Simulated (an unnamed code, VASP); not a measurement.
## ZrF4: VASP beside the unnamed code

One calculation is typed for both programs; each brings its own data sets and cutoff. How far apart do they land? The structure shown is the end of the VASP relaxation below.

Main program and level: unnamed code; plane waves, with VASP 6.6.1 beside it; single point at PBEsol and band structure at PBEsol.

### Step 1. Starting point

The cell holds 10 atoms: 8 F and 2 Zr. Cell: a = 4.231 Å, b = 4.231 Å, c = 38.477 Å, α = 90.0°, β = 90.0°, γ = 90.0°. It derives from ZrF4. As first built, before any earlier steps moved the atoms (in the runner's words): kind sheets cut from a layered crystal; sheets 2. Vacuum lies along c.

Structure file:

```cif
data_structure
_symmetry_space_group_name_H-M 'P 1'
_symmetry_Int_Tables_number 1
_cell_length_a 4.2310
_cell_length_b 4.2310
_cell_length_c 38.4770
_cell_angle_alpha 90.000
_cell_angle_beta 90.000
_cell_angle_gamma 90.000
_cell_volume 688.80
loop_
_atom_site_label
_atom_site_type_symbol
_atom_site_fract_x
_atom_site_fract_y
_atom_site_fract_z
_atom_site_occupancy
F1 F 0.00000 0.00000 0.80423 1
F2 F 0.00000 0.50000 0.75453 1
F3 F 0.50000 0.00000 0.75453 1
F4 F 0.00000 0.00000 0.70480 1
F5 F 0.00000 0.00000 0.29520 1
F6 F 0.00000 0.50000 0.24547 1
F7 F 0.50000 0.00000 0.24547 1
F8 F 0.00000 0.00000 0.19577 1
Zr9 Zr 0.00000 0.00000 0.75451 1
Zr10 Zr 0.00000 0.00000 0.24549 1
```

### Step 2. VASP: relaxation, PBEsol

This run makes the geometry at which the two programs are then compared.

Lines of VASP's logs that name or quote its potential files are left out.

File INCAR:

```
SYSTEM = ZrF4
PREC = Normal
ENCUT = 400
EDIFF = 1E-05
NELM = 120
ISMEAR = 0
SIGMA = 0.05
LREAL = .FALSE.
ALGO = Fast
GGA = PS
NBANDS = 50
LORBIT = 11
LWAVE = .FALSE.
LCHARG = .FALSE.
KPAR = 4
IBRION = 2
NSW = 40
ISIF = 2
EDIFFG = -0.03
POTIM = 0.4
MAXMIX = 40
IDIPOL = 3
LDIPOL = .TRUE.
DIPOL = 0.5 0.5 0.5
```

File POSCAR:

```
ZrF4
1.0
    4.2310180000      0.0000000000      0.0000000000
    0.0000000000      4.2310180000      0.0000000000
    0.0000000000      0.0000000000     38.4770188980
F Zr
8 2
Direct
    0.0000000000      0.0000000000      0.8050784540
    0.0000000000      0.5000000000      0.7545103100
    0.5000000000      0.0000000000      0.7545103100
    0.0000000000      0.0000000000      0.7039421650
    0.0000000000      0.0000000000      0.2960578350
    0.0000000000      0.5000000000      0.2454896900
    0.5000000000      0.0000000000      0.2454896900
    0.0000000000      0.0000000000      0.1949215460
    0.0000000000      0.0000000000      0.7545103100
    0.0000000000      0.0000000000      0.2454896900
```

File KPOINTS:

```
Automatic mesh
0
Gamma
6 6 1
0 0 0
```

Potentials, in the order of the species: F and Zr_sv (PBE family, release 64).

On the command line:

```
$ mpirun -np 4 vasp_std
```

Numbers of over 12 decimals in the logs are rounded to 6 here.

The program printed:

```text
[banner, memory and clock lines left out]
running    4 mpi-ranks, on    1 nodes
 distrk:  each k-point on    1 cores,    4 groups
 distr:  one band on    1 cores,    1 groups

 POSCAR found type information on POSCAR F Zr
 POSCAR found :  2 types and      10 ions
|                                                                             |
|               ----> ADVICE to this user running VASP <----                  |
|                                                                             |
|     You enforced a specific xc type in the INCAR file but a different       |
|     [... a line on the potential file left out ...]
|     I HOPE YOU KNOW WHAT YOU ARE DOING!                                     |
|                                                                             |

 LDA part: xc-table for (Slater+PW92), standard interpolation
 POSCAR, INCAR and KPOINTS ok, starting setup
 FFT: planning ... GRIDC
 FFT: planning ... GRID_SOFT
 FFT: planning ... GRID
 WAVECAR not read
 entering main loop
       N       E                     dE             d eps       ncg     rms          rms(c)
DAV:   1     0.804845833885E+03    0.80485E+03   -0.32115E+04  1280   0.103E+03
DAV:   2     0.471441302832E+02   -0.75770E+03   -0.73083E+03  1410   0.310E+02
DAV:   3    -0.751016168793E+02   -0.12225E+03   -0.12171E+03  1354   0.132E+02
DAV:   4    -0.794737998006E+02   -0.43722E+01   -0.43531E+01  1456   0.242E+01
DAV:   5    -0.796798801822E+02   -0.20608E+00   -0.20599E+00  1440   0.359E+00    0.367E+01
RMM:   6    -0.696795631792E+02    0.10000E+02   -0.34213E+01  1003   0.239E+01    0.170E+01
RMM:   7    -0.695153101762E+02    0.16425E+00   -0.55630E+00  1113   0.713E+00    0.605E+00
RMM:   8    -0.694612456863E+02    0.54064E-01   -0.11712E+00  1125   0.524E+00    0.152E+00
RMM:   9    -0.694646459762E+02   -0.34003E-02   -0.41709E-01  1183   0.232E+00    0.101E+00
RMM:  10    -0.694639758122E+02    0.67016E-03   -0.97492E-02  1270   0.112E+00    0.425E-01
RMM:  11    -0.694693879408E+02   -0.54121E-02   -0.48019E-02  1324   0.708E-01    0.196E-01
RMM:  12    -0.694716261796E+02   -0.22382E-02   -0.13962E-02  1373   0.399E-01    0.163E-01
RMM:  13    -0.694729501814E+02   -0.13240E-02   -0.66742E-03  1402   0.264E-01    0.651E-02
RMM:  14    -0.694735556566E+02   -0.60548E-03   -0.35591E-03  1481   0.156E-01    0.352E-02
RMM:  15    -0.694745823074E+02   -0.10267E-02   -0.16702E-03  1361   0.139E-01    0.309E-02
RMM:  16    -0.694748876765E+02   -0.30537E-03   -0.10454E-03  1348   0.923E-02    0.682E-03
RMM:  17    -0.694749897938E+02   -0.10212E-03   -0.45053E-04  1191   0.571E-02    0.945E-03
RMM:  18    -0.694750514331E+02   -0.61639E-04   -0.21131E-04  1073   0.416E-02    0.622E-03
RMM:  19    -0.694750760191E+02   -0.24586E-04   -0.12207E-04   946   0.298E-02    0.974E-03
RMM:  20    -0.694750903915E+02   -0.14372E-04   -0.65043E-05   873   0.241E-02    0.546E-03
RMM:  21    -0.694750975749E+02   -0.71834E-05   -0.39783E-05   851   0.194E-02
   1 F= -.69475098E+02 E0= -.69475098E+02  d E =-.694751E+02
 curvature:   0.00 expect dE= 0.000E+00 dE for cont linesearch  0.000E+00
 trial: gam= 0.00000 g(F)=  0.112E+00 g(S)=  0.000E+00 ort = 0.000E+00 (trialstep = 0.100E+01)
 search vector abs. value=  0.112E+00
 bond charge predicted
       N       E                     dE             d eps       ncg     rms          rms(c)
DAV:   1    -0.694929464751E+02   -0.17856E-01   -0.32993E+01  1168   0.236E+01    0.250E+00
RMM:   2    -0.695782262932E+02   -0.85280E-01   -0.55735E-01  1067   0.364E+00    0.328E+00
RMM:   3    -0.695503827388E+02    0.27844E-01   -0.90915E-02  1080   0.130E+00    0.170E+00
RMM:   4    -0.695299138089E+02    0.20469E-01   -0.46780E-02  1105   0.992E-01    0.731E-01
RMM:   5    -0.695284091160E+02    0.15047E-02   -0.27281E-02  1138   0.754E-01    0.214E-01
RMM:   6    -0.695297342807E+02   -0.13252E-02   -0.43313E-03  1215   0.322E-01    0.160E-01
RMM:   7    -0.695305302503E+02   -0.79597E-03   -0.15234E-03  1191   0.169E-01    0.202E-01
RMM:   8    -0.695306584622E+02   -0.12821E-03   -0.75941E-04  1171   0.110E-01    0.145E-01
RMM:   9    -0.695308701520E+02   -0.21169E-03   -0.31978E-04  1125   0.623E-02    0.739E-02
RMM:  10    -0.695309914929E+02   -0.12134E-03   -0.17467E-04   921   0.477E-02    0.237E-02
RMM:  11    -0.695310126200E+02   -0.21127E-04   -0.63613E-05   757   0.249E-02    0.906E-03
RMM:  12    -0.695310223453E+02   -0.97253E-05   -0.33051E-05   682   0.158E-02
   2 F= -.69531022E+02 E0= -.69531022E+02  d E =-.559248E-01
 trial-energy change:   -0.055925  1 .order   -0.054930   -0.111744    0.001884
 step:   0.9842(harm=  0.9834)  dis= 0.03258  next Energy=   -69.531037 (dE=-0.559E-01)
 reached required accuracy - stopping structural energy minimisation
```

From OUTCAR (step 2):

```text
ion  position               nearest neighbor table
   1  0.000  0.000  0.805-   9 1.95
   2  0.000  0.500  0.755-   9 2.12   9 2.12
   3  0.500  0.000  0.755-   9 2.12   9 2.12
   4  0.000  0.000  0.704-   9 1.95
   5  0.000  0.000  0.296-  10 1.95
   6  0.000  0.500  0.245-  10 2.12  10 2.12
   7  0.500  0.000  0.245-  10 2.12  10 2.12
   8  0.000  0.000  0.195-  10 1.95
   9  0.000  0.000  0.755-   1 1.95   4 1.95   3 2.12   2 2.12   2 2.12   3 2.12
  10  0.000  0.000  0.245-   8 1.95   5 1.95   7 2.12   6 2.12   6 2.12   7 2.12

  LATTYP: Found a simple tetragonal cell.
 ALAT       =     4.2310180000
 C/A-ratio  =     9.0940333740

 Subroutine GETGRP returns: Found 16 space group operations
 (whereof 16 operations were pure point group operations)

The static configuration has the point symmetry D_4h.

 Found     10 irreducible k-points:

   k-points           NKPTS =     10   k-points in BZ     NKDIM =     10   number of bands    NBANDS=     50

   dimension x,y,z NGX =    24 NGY =   24 NGZ =  192
   dimension x,y,z NGXF=    48 NGYF=   48 NGZF=  384

   ENCUT  =  400.0 eV  29.40 Ry    5.42 a.u.   6.90  6.90 62.75*2*pi/ulx,y,z

   NELECT =      80.0000    total number of electrons

 k-points in reciprocal lattice and weights: Automatic mesh
   0.00000000  0.00000000  0.00000000       0.028
   0.16666667  0.00000000  0.00000000       0.111
   0.33333333  0.00000000  0.00000000       0.111
   0.50000000  0.00000000  0.00000000       0.056
   0.16666667  0.16666667  0.00000000       0.111
   0.33333333  0.16666667  0.00000000       0.222
   0.50000000  0.16666667  0.00000000       0.111
   0.33333333  0.33333333  0.00000000       0.111
   0.50000000  0.33333333  0.00000000       0.111
   0.50000000  0.50000000  0.00000000       0.028

 dipolmoment           0.000000      0.000000     -0.000000 electrons x Angstroem

 average (electrostatic) potential at core
       1 -84.0308       2 -85.9286       3 -85.9286       4 -84.0394       5 -84.0394
       6 -85.9286       7 -85.9286       8 -84.0308       9 -89.9612      10 -89.9612

 E-fermi :  -8.0990

 k-point     1 :       0.0000    0.0000    0.0000
  band No.  band energies     occupation
    ...
     36      -8.7627      2.00000
     37      -8.7624      2.00000
     38      -8.7624      2.00000
     39      -8.4304      2.00000
     40      -8.4291      2.00000
     41      -3.8431      0.00000
     42      -3.8431      0.00000
     43      -2.1942      0.00000
     44      -2.1941      0.00000
     45      -2.1938      0.00000
    ...

 k-point     2 :       0.1667    0.0000    0.0000
  band No.  band energies     occupation
    ...
     36      -8.7991      2.00000
     37      -8.7611      2.00000
     38      -8.7608      2.00000
     39      -8.4265      2.00000
     40      -8.4263      2.00000
     41      -3.5892      0.00000
     42      -3.5892      0.00000
     43      -2.1849      0.00000
     44      -2.1848      0.00000
     45      -2.0210      0.00000
    ...

 k-point     3 :       0.3333    0.0000    0.0000
  band No.  band energies     occupation
    ...
     36      -8.8663      2.00000
     37      -8.7581      2.00000
     38      -8.7580      2.00000
     39      -8.4229      2.00000
     40      -8.4225      2.00000
     41      -3.0779      0.00000
     42      -3.0779      0.00000
     43      -2.1664      0.00000
     44      -2.1662      0.00000
     45      -1.6503      0.00000
    ...

  Total      -12.9864805    -12.9864805     -9.1927996      0.0000000      0.0000000      0.0000000
  in kB      -30.2072289    -30.2072289    -21.3829298      0.0000000      0.0000000      0.0000000
  external PRESSURE =     -27.2657959 kB  Pullay stress =       0.0000000 kB

  energy-cutoff  :      400.00
  volume of cell :      688.80
      direct lattice vectors                 reciprocal lattice vectors
     4.231018000  0.000000000  0.000000000     0.236349739  0.000000000  0.000000000
     0.000000000  4.231018000  0.000000000     0.000000000  0.236349739  0.000000000
     0.000000000  0.000000000 38.477018898     0.000000000  0.000000000  0.025989539

 POSITION                                       TOTAL-FORCE (eV/Angst)
 -----------------------------------------------------------------------------------
      4.23102      0.00000     30.94447         0.000000      0.000000      0.011957
      4.23102      2.11551     29.03187        -0.000000      0.000000      0.011989
      2.11551      0.00000     29.03187        -0.000000      0.000000      0.011989
      4.23102      4.23102     27.11870         0.000000      0.000000     -0.017093
      0.00000      4.23102     11.35832        -0.000000      0.000000      0.017093
      0.00000      2.11551      9.44515        -0.000000     -0.000000     -0.011989
      2.11551      0.00000      9.44515         0.000000      0.000000     -0.011989
      0.00000      4.23102      7.53255         0.000000     -0.000000     -0.011957
      0.00000      4.23102     29.03129        -0.000000      0.000000      0.020178
      0.00000      4.23102      9.44573        -0.000000      0.000000     -0.020178
 -----------------------------------------------------------------------------------
    total drift:                                0.000000     -0.000000      0.000000

  FREE ENERGIE OF THE ION-ELECTRON SYSTEM (eV)
  ---------------------------------------------------
  free  energy   TOTEN  =       -69.5310223453 eV

  energy  without entropy=      -69.5310223453  energy(sigma->0) =      -69.53102235

 reached required accuracy - stopping structural energy minimisation

 vacuum level on the upper side and lower side of the slab         1.788         1.788

 total charge
# of ion       s       p       d       tot
------------------------------------------
    1        1.781   4.346   0.000   6.127
    2        1.768   4.393   0.000   6.162
    3        1.768   4.393   0.000   6.162
    4        1.781   4.346   0.000   6.127
    5        1.781   4.346   0.000   6.127
    6        1.768   4.393   0.000   6.162
    7        1.768   4.393   0.000   6.162
    8        1.781   4.346   0.000   6.127
    9        2.164   6.072   1.330   9.566
   10        2.164   6.072   1.330   9.566
--------------------------------------------------
tot         18.525  47.100   2.660  68.285

[... 3 further parts left out ...]
```

CONTCAR:

```
ZrF4
   1.00000000000000
     4.2310179999999997    0.0000000000000000    0.0000000000000000
     0.0000000000000000    4.2310179999999997    0.0000000000000000
     0.0000000000000000    0.0000000000000000   38.4770188979999972
  F               Zr
     8     2
Direct
     1.0000000000000000    0.0000000000000000    0.8042324204099444
     1.0000000000000000    0.5000000000000000    0.7545250209474639
     0.5000000000000000    0.0000000000000000    0.7545250209474639
     1.0000000000000000    1.0000000000000000    0.7048025732592705
     0.0000000000000000    1.0000000000000000    0.2951974267407294
     0.0000000000000000    0.5000000000000000    0.2454749790525362
     0.5000000000000000    0.0000000000000000    0.2454749790525362
     0.0000000000000000    1.0000000000000000    0.1957675795900556
     0.0000000000000000    1.0000000000000000    0.7545097496655815
     0.0000000000000000    1.0000000000000000    0.2454902503344185
```

The run keeps the 16 symmetry operations of its start, so it cannot find a distortion of lower symmetry.

[end of part 1 of 2]

[Lines on the potential files, build, host, timing and source positions are cut from VASP's logs without a mark.]

[Logs are printed without paths, hosts, clocks, repeated set-up lines and the standing remarks that a program may print on its own settings, such as how far it seeks lower states.]

[Hosts, paths, dates, database ids (printed as entryN), source tags and the programs' standing remarks are cut or masked in the printed files.]
